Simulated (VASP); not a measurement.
# NbTe4 (P4cc) in VASP: notebook

The runs below take NbTe4 through single point, with PBEsol, LDA.

Program: VASP 6.6.1. These are calculated values, not measurements. Logs are shortened: lines on timing, memory, paths and dates and some standing lists are left out, and cuts for length are marked.

## Step 1: The cell of the first run

Symmetry: P4cc, No. 103, tetragonal system. The conventional cell has a = 6.551 Å, b = 6.551 Å, c = 6.847 Å, α = 90.00°, β = 90.00°, γ = 90.00°. Te (site symmetry 1) has 2 Nb at 2.84 to 2.97 Å and 5 Te at 2.94 to 3.66 Å within 3.7 Å. Nb (site symmetry 4) has 8 Te at 2.84 to 2.97 Å and 2 Nb at 3.42 Å within 3.7 Å.

## Step 2: Single point, PBEsol

Input file INCAR:

```
SYSTEM = NbTe4
PREC = Accurate
ENCUT = 520
EDIFF = 1E-6
ISMEAR = -1
SIGMA = 0.05
LREAL = .FALSE.
LASPH = .TRUE.
NELM = 100
ALGO = Normal
ISIF = 2
LWAVE = .FALSE.
LCHARG = .TRUE.
GGA = PS
LELF = .TRUE.
LVHAR = .TRUE.
NBANDS = 48
```

Input file KPOINTS:

```
regular mesh
0
G
  4 4 4
  0 0 0
```

Input file POSCAR:

```
NbTe4
1.0
    6.5510000000      0.0000000000      0.0000000000
    0.0000000000      6.5510000000      0.0000000000
    0.0000000000      0.0000000000      6.8470000000
Te Nb
8 2
Direct
    0.6722000000      0.8560000000      0.5000000000
    0.1440000000      0.6722000000      0.5000000000
    0.3278000000      0.1440000000      0.5000000000
    0.8560000000      0.3278000000      0.5000000000
    0.3278000000      0.8560000000      0.0000000000
    0.8560000000      0.6722000000      0.0000000000
    0.6722000000      0.1440000000      0.0000000000
    0.1440000000      0.3278000000      0.0000000000
    0.0000000000      0.0000000000      0.7350000000
    0.0000000000      0.0000000000      0.2350000000
```

Potentials or basis: VASP PAW PBE potentials, release 64 (Te, Nb_sv).

Run with:

```sh
> cat potpaw_PBE.64/Te/POTCAR potpaw_PBE.64/Nb_sv/POTCAR > POTCAR
> mpirun -np 1 vasp_std > vasp.out
```

OUTCAR:

```text
SYSTEM = NbTe4
   PREC = Accurate
   ENCUT = 520
   EDIFF = 1E-6
   ISMEAR = -1
   LREAL = .FALSE.
   LASPH = .TRUE.
   NELM = 100
   ISIF = 2
   GGA = PS

 ion  position               nearest neighbor table
   1  0.672  0.856  0.500-   9 2.84   3 2.94  10 2.97   2 3.32   4 3.32   4 3.66   2 3.66
   2  0.144  0.672  0.500-   9 2.84   4 2.94  10 2.97   3 3.32   1 3.32   1 3.66   3 3.66
   3  0.328  0.144  0.500-   9 2.84   1 2.94  10 2.97   2 3.32   4 3.32   2 3.66   4 3.66
   4  0.856  0.328  0.500-   9 2.84   2 2.94  10 2.97   1 3.32   3 3.32   1 3.66   3 3.66
   5  0.328  0.856  0.000-  10 2.84   7 2.94   9 2.97   6 3.32   8 3.32   6 3.66   8 3.66
   6  0.856  0.672  0.000-  10 2.84   8 2.94   9 2.97   7 3.32   5 3.32   7 3.66   5 3.66
   7  0.672  0.144  0.000-  10 2.84   5 2.94   9 2.97   6 3.32   8 3.32   6 3.66   8 3.66
   8  0.144  0.328  0.000-  10 2.84   6 2.94   9 2.97   5 3.32   7 3.32   5 3.66   7 3.66
   9  0.000  0.000  0.735-   1 2.84   2 2.84   3 2.84   4 2.84   5 2.97   6 2.97   7 2.97   8 2.97

  10  0.000  0.000  0.235-   5 2.84   6 2.84   7 2.84   8 2.84   1 2.97   2 2.97   3 2.97   4 2.97

  LATTYP: Found a simple tetragonal cell.
 ALAT       =     6.5510000000
 C/A-ratio  =     1.0451839414

  Lattice vectors:

 A1 = (   6.5510000000,   0.0000000000,   0.0000000000)
 A2 = (   0.0000000000,   6.5510000000,   0.0000000000)
 A3 = (   0.0000000000,   0.0000000000,   6.8470000000)

Analysis of symmetry for initial positions (statically):
=====================================================================
 Subroutine PRICEL returns:
 Original cell was already a primitive cell.

 Routine SETGRP: Setting up the symmetry group for a
 simple tetragonal supercell.

 Subroutine GETGRP returns: Found  8 space group operations
 (whereof  4 operations were pure point group operations)
 out of a pool of 16 trial point group operations.

The static configuration has the point symmetry     .
 The point group associated with its full space group is C_4v.

Analysis of symmetry for dynamics (positions and initial velocities):
=====================================================================
 Subroutine PRICEL returns:
 Original cell was already a primitive cell.

 Routine SETGRP: Setting up the symmetry group for a
 simple tetragonal supercell.

 Subroutine GETGRP returns: Found  8 space group operations
 (whereof  4 operations were pure point group operations)
 out of a pool of 16 trial point group operations.

The dynamic configuration has the point symmetry C_4v.
[... 116 lines left out ...]
   ISYM   =      2    0-nonsym 1-usesym 2-fastsym
   POTIM  = 0.5000    time-step for ionic-motion
   TEBEG  =    0.0;   TEEND  =   0.0 temperature during run
   PSTRESS=    0.0 pullay stress
   NELECT =      74.0000    total number of electrons
   NUPDOWN=      -1.0000    fix difference up-down
   EMIN   =  10.00;   EMAX   =-10.00  energy-range for DOS
   EFERMI =   0.00;   METHOD = LEGACY
   ISMEAR =    -1;   SIGMA  =   0.05  broadening in eV -4-tet -1-fermi 0-gaus
   EFERMI_NEDOS =   21; number of points for ismear=-14 and -15
   IALGO  =     38    algorithm
   IMIX   =      4    mixing-type and parameters
     AMIX     =   0.40;   BMIX     =  1.00
     AMIX_MAG =   1.60;   BMIX_MAG =  1.00
  volume/ion in A,a.u.               =      29.38       198.30
  Fermi-wavevector in a.u.,A,eV,Ry     =   1.033825  1.953645 14.541818  1.068793
  Thomas-Fermi vector in A             =   2.168090
   LORBIT       =      0    0 simple, 1 ext, 2 COOP (PROOUT), +10 PAW based schemes
   GGA     = PS    functional components
   LHFCALC =     F    Hartree Fock is set to
   AEXX    =    0.0000 exact exchange contribution
   IVDW    =     0    specifies the selected vdW correction
   LEPSILON=     F    determine dielectric tensor
   LRPA    =     F    only Hartree local field effects (RPA)
 non-spin polarized calculation
  energy-cutoff  :      520.00
  volume of cell :      293.84
 maximum number of plane-waves:      7956
 NGX is ok and might be reduce to    50
   NGX = 25   NGY = 25   NGZ = 25

 number of electron      74.0000010 magnetization

 Free energy of the ion-electron system (eV)
  ---------------------------------------------------
  ext. energy  EPLUGINS =         0.00000000
  ---------------------------------------------------
  free energy    TOTEN  =       -53.36636375 eV

  energy without entropy =      -53.33028348  energy(sigma->0) =      -53.34832362

 E-fermi :   7.2324     XC(G=0):  -9.7776

 val. band max:        7.2256434030   @ k =   0.5000   0.5000   0.0000
 cond. band min:       7.2827138792   @ k =   0.5000   0.2500   0.5000
 fundamental gap:      0.0570704763
 Fermi energy:         7.2323873938

 k-point     1 :       0.0000    0.0000    0.0000
  band No.  band energies     occupation
      1     -48.3251      2.00000
      2     -48.3126      2.00000
      3     -24.5551      2.00000
      4     -24.4193      2.00000
      5     -24.4193      2.00000
      6     -24.3922      2.00000
[... 907 lines left out ...]
     47       9.1901      0.00000
     48       9.1901      0.00000

------------------------ aborting loop because EDIFF is reached ----------------------------------------

  FORCE on cell =-STRESS in cart. coord.  units (eV):
  Direction    XX          YY          ZZ          XY          YZ          ZX
  --------------------------------------------------------------------------------------
  -------------------------------------------------------------------------------------
  Total       -3.5159958     -3.5159958     -3.3670148      0.0000000     -0.0000000      0.0000000
  in kB      -19.1709399    -19.1709399    -18.3586222      0.0000000     -0.0000000      0.0000000
  external PRESSURE =     -18.9001673 kB  Pullay stress =       0.0000000 kB

 VOLUME and BASIS-vectors are now :
 -----------------------------------------------------------------------------
  energy-cutoff  :      520.00
  volume of cell :      293.84
      direct lattice vectors                 reciprocal lattice vectors
     6.551000000  0.000000000  0.000000000     0.152648451  0.000000000  0.000000000
     0.000000000  6.551000000  0.000000000     0.000000000  0.152648451  0.000000000
     0.000000000  0.000000000  6.847000000     0.000000000  0.000000000  0.146049365

 POSITION                                       TOTAL-FORCE (eV/Angst)
 -----------------------------------------------------------------------------------
      4.40358      5.60766      3.42350         0.241882      0.083641     -0.273765
      0.94334      4.40358      3.42350        -0.083641      0.241882     -0.273765
      2.14742      0.94334      3.42350        -0.241882     -0.083641     -0.273765
      5.60766      2.14742      3.42350         0.083641     -0.241882     -0.273765
      2.14742      5.60766      0.00000        -0.241882      0.083641     -0.273765
      5.60766      4.40358      0.00000         0.083641      0.241882     -0.273765
      4.40358      0.94334      0.00000         0.241882     -0.083641     -0.273765
      0.94334      2.14742      0.00000        -0.083641     -0.241882     -0.273765
      0.00000      0.00000      5.03254        -0.000000      0.000000      1.095058
      0.00000      0.00000      1.60904        -0.000000      0.000000      1.095058
 -----------------------------------------------------------------------------------
    total drift:                               -0.000000      0.000000      0.000082

  FREE ENERGIE OF THE ION-ELECTRON SYSTEM (eV)
  ---------------------------------------------------
  free  energy   TOTEN  =       -53.3663637533 eV

  energy  without entropy=      -53.3302834842  energy(sigma->0) =      -53.34832362
```

OSZICAR:

```text
N       E                     dE             d eps       ncg     rms          rms(c)
DAV:   1     0.542801682434E+03    0.54280E+03   -0.31996E+04  1784   0.133E+03
DAV:   2    -0.292316990403E+00   -0.54309E+03   -0.52604E+03  2376   0.356E+02
DAV:   3    -0.501911342568E+02   -0.49899E+02   -0.48803E+02  2408   0.972E+01
DAV:   4    -0.547353653204E+02   -0.45442E+01   -0.45109E+01  3112   0.309E+01
DAV:   5    -0.549019652970E+02   -0.16660E+00   -0.16629E+00  2672   0.396E+00    0.198E+01
DAV:   6    -0.539708347854E+02    0.93113E+00   -0.67688E+00  2896   0.126E+01    0.125E+01
DAV:   7    -0.536225752658E+02    0.34826E+00   -0.40775E+00  2848   0.923E+00    0.582E+00
DAV:   8    -0.533668591845E+02    0.25572E+00   -0.70537E-01  2664   0.454E+00    0.242E+00
DAV:   9    -0.533708690522E+02   -0.40099E-02   -0.17433E-01  3232   0.152E+00    0.102E+00
DAV:  10    -0.533666770883E+02    0.41920E-02   -0.39174E-02  2544   0.109E+00    0.534E-01
DAV:  11    -0.533663048873E+02    0.37220E-03   -0.45337E-03  2576   0.398E-01    0.919E-02
DAV:  12    -0.533663378789E+02   -0.32992E-04   -0.26698E-04  2576   0.774E-02    0.309E-02
DAV:  13    -0.533663600447E+02   -0.22166E-04   -0.82362E-05  2480   0.367E-02    0.220E-02
DAV:  14    -0.533663635872E+02   -0.35425E-05   -0.29063E-05  2584   0.259E-02    0.150E-02
DAV:  15    -0.533663637533E+02   -0.16607E-06   -0.48157E-06  1976   0.115E-02
   1 F= -.53366364E+02 E0= -.53348324E+02  d E =-.360803E-01
```

Wall time 9.9 min (1 thread of AMD EPYC 7R43 (Zen 3), shared host); peak memory 0.4 GiB.

Results:

```
Free energy            : -53.3664 eV
Pressure               : -1.9 GPa
Largest force          : 1.095 eV/Å
Band gap on the k mesh : zero (band 37 reaches 7.51 eV, above the bottom of band 38 at 7.01 eV)
```

Forces in eV/Å, atoms in the order of the input:
```
Te   0.242  0.084 -0.274
Te  -0.084  0.242 -0.274
Te  -0.242 -0.084 -0.274
Te   0.084 -0.242 -0.274
Te  -0.242  0.084 -0.274
Te   0.084  0.242 -0.274
Te   0.242 -0.084 -0.274
Te  -0.084 -0.242 -0.274
Nb   0.000  0.000  1.095
Nb   0.000  0.000  1.095
```

Caveat: the PAW data sets were made with another functional, which shifts forces and pressure a little; spin-orbit coupling is left out, which moves the levels of the heavy elements.

(Continued in part 2 of 2.)
